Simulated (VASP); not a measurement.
# BaAs2Rh2 (I4/mmm) in VASP: single point with PBEsol

Aim: the single point of BaAs2Rh2 with PBEsol.

Program: VASP 6.6.1. These are calculated values, not measurements. Logs are shortened: lines on timing, memory, paths and dates and some standing lists are left out, and cuts for length are marked.

## Step 1: The cell of the first run

Symmetry: I4/mmm, No. 139, tetragonal system. The conventional cell has a = 4.018 Å, b = 4.018 Å, c = 12.788 Å, α = 90.00°, β = 90.00°, γ = 90.00°. Within 4.6 Å of Ba (site symmetry 4/mmm) lie 10 As at 3.37 to 4.57 Å and 8 Rh at 3.78 Å and 4 Ba at 4.02 Å. As (site symmetry 4mm) has 4 Rh at 2.44 Å within 3.2 Å. Within 3.2 Å of Rh (site symmetry -4m2) lie 4 As at 2.44 Å and 4 Rh at 2.84 Å.

## Step 2: Single point, PBEsol

INCAR reads:

```
PREC = Accurate ; ENCUT = 520
EDIFF = 1E-6 ; ISMEAR = 0
SIGMA = 0.1 ; LREAL = F
LASPH = T ; NELM = 80
ALGO = Fast ; ISIF = 2
LWAVE = F ; LCHARG = F
GGA = PS ; NBANDS = 33
```

KPOINTS reads:

```
Automatic mesh
0
Gamma
  12 12 12
```

POSCAR reads:

```
BaAs2Rh2
1.0
   -2.0088990797      2.0088990797      6.3938479437
    2.0088990797     -2.0088990797      6.3938479437
    2.0088990797      2.0088990797     -6.3938479437
Ba As Rh
1 2 2
Direct
    0.0000000000      0.0000000000      0.0000000000
    0.3576728091      0.3576728091      0.0000000000
    0.6423271909      0.6423271909      0.0000000000
    0.7500000000      0.2500000000      0.5000000000
    0.2500000000      0.7500000000      0.5000000000
```

Potentials or basis: VASP PAW PBE potentials, release 64 (Ba_sv, As, Rh_pv).

Command:

```sh
> cat potpaw_PBE.64/Ba_sv/POTCAR potpaw_PBE.64/As/POTCAR potpaw_PBE.64/Rh_pv/POTCAR > POTCAR
> mpirun -np 1 vasp_std > vasp.out
```

OUTCAR:

```text
PREC = Accurate
   ENCUT = 520
   EDIFF = 1E-6
   ISMEAR = 0
   LREAL = F
   LASPH = T
   NELM = 80
   ISIF = 2
   GGA = PS

 ion  position               nearest neighbor table
   1  0.000  0.000  0.000-   3 3.37   3 3.37   3 3.37   2 3.37   3 3.37   2 3.37   2 3.37   2 3.37
                             5 3.78   4 3.78   5 3.78   4 3.78   4 3.78   4 3.78   5 3.78   5 3.78
   2  0.358  0.358  0.000-   4 2.44   5 2.44   5 2.44   4 2.44   1 3.37   1 3.37   1 3.37   1 3.37

   3  0.642  0.642  0.000-   5 2.44   4 2.44   4 2.44   5 2.44   1 3.37   1 3.37   1 3.37   1 3.37

   4  0.750  0.250  0.500-   2 2.44   3 2.44   2 2.44   3 2.44   5 2.84   5 2.84   5 2.84   5 2.84
                             1 3.78   1 3.78   1 3.78   1 3.78
   5  0.250  0.750  0.500-   2 2.44   3 2.44   2 2.44   3 2.44   4 2.84   4 2.84   4 2.84   4 2.84
                             1 3.78   1 3.78   1 3.78   1 3.78

  LATTYP: Found a body centered tetragonal cell.
 ALAT       =     4.0177981594
 C/A-ratio  =     3.1827621449

  Lattice vectors:

 A1 = (  -2.0088990797,   2.0088990797,   6.3938479437)
 A2 = (   2.0088990797,  -2.0088990797,   6.3938479437)
 A3 = (   2.0088990797,   2.0088990797,  -6.3938479437)

Analysis of symmetry for initial positions (statically):
=====================================================================
 Subroutine PRICEL returns:
 Original cell was already a primitive cell.

 Routine SETGRP: Setting up the symmetry group for a
 body centered tetragonal supercell.

 Subroutine GETGRP returns: Found 16 space group operations
 (whereof 16 operations were pure point group operations)
 out of a pool of 16 trial point group operations.

The static configuration has the point symmetry D_4h.

Analysis of symmetry for dynamics (positions and initial velocities):
=====================================================================
 Subroutine PRICEL returns:
 Original cell was already a primitive cell.

 Routine SETGRP: Setting up the symmetry group for a
 body centered tetragonal supercell.

 Subroutine GETGRP returns: Found 16 space group operations
 (whereof 16 operations were pure point group operations)
 out of a pool of 16 trial point group operations.

The dynamic configuration has the point symmetry D_4h.

 Subroutine INISYM returns: Found 16 space group operations
 (whereof 16 operations are pure point group operations),
 and found     1 'primitive' translations

----------------------------------------------------------------------------------------

                                     Primitive cell

  volume of cell :     103.2140

  direct lattice vectors                    reciprocal lattice vectors
    -2.008899080  2.008899080  6.393847944     0.000000000  0.248892543  0.078200171
     2.008899080 -2.008899080  6.393847944     0.248892543  0.000000000  0.078200171
     2.008899080  2.008899080 -6.393847944     0.248892543  0.248892543  0.000000000

  length of vectors
     6.996616507  6.996616507  6.996616507     0.260888414  0.260888414  0.351987209

  position of ions in fractional coordinates (direct lattice)
     0.000000000  0.000000000  0.000000000
     0.357672809  0.357672809  0.000000000
     0.642327191  0.642327191  0.000000000
     0.750000000  0.250000000  0.500000000
     0.250000000  0.750000000  0.500000000

  ion indices of the primitive-cell ions
   primitive index   ion index
                 1           1
                 2           2
                 3           3
                 4           4
                 5           5

----------------------------------------------------------------------------------------

 KPOINTS: Automatic mesh

Automatic generation of k-mesh.
 Grid dimensions read from file:
 generate k-points for:   12   12   12

 Generating k-lattice:

  Cartesian coordinates                     Fractional coordinates (reciprocal lattice)
     0.000000000  0.020741045  0.006516681     0.083333333 -0.000000000  0.000000000
     0.020741045  0.000000000  0.006516681    -0.000000000  0.083333333  0.000000000
     0.020741045  0.020741045  0.000000000     0.000000000  0.000000000  0.083333333

  Length of vectors
     0.021740701  0.021740701  0.029332267

  Shift w.r.t. Gamma in fractional coordinates (k-lattice)
     0.000000000  0.000000000  0.000000000

 Subroutine IBZKPT returns following result:
 ===========================================

 Found    163 irreducible k-points:

 Following reciprocal coordinates:
            Coordinates               Weight
  0.000000  0.000000  0.000000      1.000000
  0.083333  0.000000 -0.000000      8.000000
  0.166667  0.000000 -0.000000      8.000000
  0.250000  0.000000 -0.000000      8.000000
  0.333333  0.000000 -0.000000      8.000000
  0.416667  0.000000  0.000000      8.000000
[... 16 lines left out ...]
  0.500000  0.166667 -0.000000     16.000000
 -0.416667  0.166667 -0.000000     16.000000
 [... further k-points ...]
   k-points           NKPTS =    163   k-points in BZ     NKDIM =    163   number of bands    NBANDS=     33
   number of dos      NEDOS =    301   number of ions     NIONS =      5
   total plane-waves  NPLWV = 157464
   dimension x,y,z NGX =    54 NGY =   54 NGZ =   54
   dimension x,y,z NGXF=   108 NGYF=  108 NGZF=  108
   ions per type =               1   2   2
   NGX,Y,Z   is equivalent  to a cutoff of  12.83, 12.83, 12.83 a.u.
   NGXF,Y,Z  is equivalent  to a cutoff of  25.66, 25.66, 25.66 a.u.
 SYSTEM =  unknown system
   PREC   = accura    normal or accurate (medium, high low for compatibility)
   ISTART =      0    job   : 0-new  1-cont  2-samecut
   ICHARG =      2    charge: 1-file 2-atom 10-const
   ISPIN  =      1    spin polarized calculation?
   LNONCOLLINEAR =      F non collinear calculations
   LSORBIT =      F    spin-orbit coupling
   LASPH  =      T    aspherical Exc in radial PAW
   ENCUT  =  520.0 eV  38.22 Ry    6.18 a.u.  13.01 13.01 13.01*2*pi/ulx,y,z
   NELM   =     80;   NELMIN=  2; NELMDL= -5     # of ELM steps
   EDIFF  = 0.1E-05   stopping-criterion for ELM
   LREAL  =      F    real-space projection
   EDIFFG = 0.1E-04   stopping-criterion for IOM
   NSW    =      0    number of steps for IOM
   IBRION =     -1    ionic relax: 0-MD 1-quasi-New 2-CG
   NFREE  =      0    steps in history (QN), initial steepest desc. (CG)
   ISIF   =      2    stress and relaxation
   ISYM   =      2    0-nonsym 1-usesym 2-fastsym
   POTIM  = 0.5000    time-step for ionic-motion
   TEBEG  =    0.0;   TEEND  =   0.0 temperature during run
   PSTRESS=    0.0 pullay stress
   NELECT =      50.0000    total number of electrons
   NUPDOWN=      -1.0000    fix difference up-down
   EMIN   =  10.00;   EMAX   =-10.00  energy-range for DOS
   EFERMI =   0.00;   METHOD = LEGACY
   ISMEAR =     0;   SIGMA  =   0.10  broadening in eV -4-tet -1-fermi 0-gaus
   EFERMI_NEDOS =   21; number of points for ismear=-14 and -15
   IALGO  =     68    algorithm
   IMIX   =      4    mixing-type and parameters
     AMIX     =   0.40;   BMIX     =  1.00
     AMIX_MAG =   1.60;   BMIX_MAG =  1.00
  volume/ion in A,a.u.               =      20.64       139.30
  Fermi-wavevector in a.u.,A,eV,Ry     =   1.285737  2.429690 22.492042  1.653118
  Thomas-Fermi vector in A             =   2.417853
   LORBIT       =      0    0 simple, 1 ext, 2 COOP (PROOUT), +10 PAW based schemes
   GGA     = PS    functional components
   LHFCALC =     F    Hartree Fock is set to
   AEXX    =    0.0000 exact exchange contribution
   IVDW    =     0    specifies the selected vdW correction
   LEPSILON=     F    determine dielectric tensor
   LRPA    =     F    only Hartree local field effects (RPA)
 non-spin polarized calculation
 RMM-DIIS sequential band-by-band and
 Gauss-broadening in eV      SIGMA  =   0.10
  energy-cutoff  :      520.00
  volume of cell :      103.21
 maximum number of plane-waves:      2812
 NGX is ok and might be reduce to    54
   NGX = 27   NGY = 27   NGZ = 27

 number of electron      49.9999998 magnetization

 Free energy of the ion-electron system (eV)
  ---------------------------------------------------
  ext. energy  EPLUGINS =         0.00000000
  ---------------------------------------------------
  free energy    TOTEN  =       -32.77254519 eV

  energy without entropy =      -32.75773452  energy(sigma->0) =      -32.76513986

 E-fermi :   6.8642     XC(G=0): -11.1066

 val. band max:        6.8621112858   @ k =  -0.0833  -0.4167   0.0833
 cond. band min:       6.8666888191   @ k =  -0.0833  -0.1667   0.0833
 fundamental gap:      0.0045775332
 Fermi energy:         6.8641563740

 k-point     1 :       0.0000    0.0000    0.0000
  band No.  band energies     occupation
      1     -40.0892      2.00000
      2     -40.0892      2.00000
      3     -39.8800      2.00000
      4     -39.8800      2.00000
      5     -39.8741      2.00000
      6     -39.8221      2.00000
[... 25 lines left out ...]
     32      11.6666      0.00000
     33      12.1357      0.00000

 k-point     2 :       0.0833    0.0000   -0.0000
  band No.  band energies     occupation
      1     -40.0861      2.00000
      2     -40.0857      2.00000
      3     -39.8840      2.00000
      4     -39.8836      2.00000
      5     -39.8732      2.00000
      6     -39.8229      2.00000
[... 25 lines left out ...]
     32      11.5880      0.00000
     33      11.8061      0.00000

 k-point     3 :       0.1667    0.0000   -0.0000
  band No.  band energies     occupation
      1     -40.0768      2.00000
      2     -40.0753      2.00000
      3     -39.8956      2.00000
      4     -39.8941      2.00000
      5     -39.8705      2.00000
      6     -39.8254      2.00000
[... 25 lines left out ...]
     32      11.4897      0.00000
     33      12.0565      0.00000

 k-point     4 :       0.2500    0.0000   -0.0000
  band No.  band energies     occupation
      1     -40.0617      2.00000
      2     -40.0588      2.00000
      3     -39.9139      2.00000
      4     -39.9109      2.00000
      5     -39.8662      2.00000
      6     -39.8294      2.00000
[... 673 lines left out ...]
     32      11.4453      0.00000
     33      11.8168      0.00000

 k-point    23 :       0.5000    0.1667   -0.0000
  band No.  band energies     occupation
      1     -40.0539      2.00000
      2     -40.0539      2.00000
      3     -39.9230      2.00000
      4     -39.9230      2.00000
      5     -39.8474      2.00000
      6     -39.8474      2.00000
[... 25 lines left out ...]
     32      11.2796      0.00000
     33      12.0188      0.00000

 k-point    24 :      -0.4167    0.1667   -0.0000
  band No.  band energies     occupation
      1     -40.0747      2.00000
      2     -40.0282      2.00000
      3     -39.9487      2.00000
      4     -39.9015      2.00000
      5     -39.8533      2.00000
      6     -39.8416      2.00000
[... 25 lines left out ...]
     32      11.3923      0.00000
     33      11.9954      0.00000

 [... further k-points ...]
[... 5 lines left out ...]
  --------------------------------------------------------------------------------------
  -------------------------------------------------------------------------------------
  Total        0.4746312      0.4746312      0.4152424      0.0000000     -0.0000000      0.0000000
  in kB        7.3676387      7.3676387      6.4457543      0.0000000     -0.0000000      0.0000000
  external PRESSURE =       7.0603439 kB  Pullay stress =       0.0000000 kB

 VOLUME and BASIS-vectors are now :
 -----------------------------------------------------------------------------
  energy-cutoff  :      520.00
  volume of cell :      103.21
      direct lattice vectors                 reciprocal lattice vectors
    -2.008899080  2.008899080  6.393847944     0.000000000  0.248892543  0.078200171
     2.008899080 -2.008899080  6.393847944     0.248892543  0.000000000  0.078200171
     2.008899080  2.008899080 -6.393847944     0.248892543  0.248892543  0.000000000

 POSITION                                       TOTAL-FORCE (eV/Angst)
 -----------------------------------------------------------------------------------
      0.00000      0.00000      0.00000         0.000000      0.000000      0.000000
      0.00000      0.00000      4.57381        -0.000000     -0.000000     -0.003261
      0.00000      0.00000      8.21388         0.000000      0.000000      0.003261
      0.00000      2.00890      3.19692         0.000000      0.000000      0.000000
      2.00890      0.00000      3.19692         0.000000      0.000000     -0.000000
 -----------------------------------------------------------------------------------
    total drift:                               -0.000000      0.000000      0.000000

  FREE ENERGIE OF THE ION-ELECTRON SYSTEM (eV)
  ---------------------------------------------------
  free  energy   TOTEN  =       -32.7725451883 eV

  energy  without entropy=      -32.7577345243  energy(sigma->0) =      -32.76513986
```

Run time: 28 min. Hardware: 1 thread of Intel Xeon Platinum 8259CL at 2.50GHz (Skylake/Cascade Lake), shared host; peak memory 0.78 GiB.

Results:

| Property | Result |
| --- | --- |
| Free energy | -32.7725 eV |
| Pressure | 0.7 GPa |
| Largest force | 0.003 eV/Å |
| Band gap on the k mesh | zero (bands 25 and 26 overlap by 2.11 eV) |

Forces in eV/Å, atoms in the order of the input:
```
Ba   0.000  0.000  0.000
As   0.000  0.000 -0.003
As   0.000  0.000  0.003
Rh   0.000  0.000  0.000
Rh   0.000  0.000  0.000
```

Caveat: the PAW data sets were made with another functional, which shifts forces and pressure a little; spin-orbit coupling is left out, which moves the levels of the heavy elements.
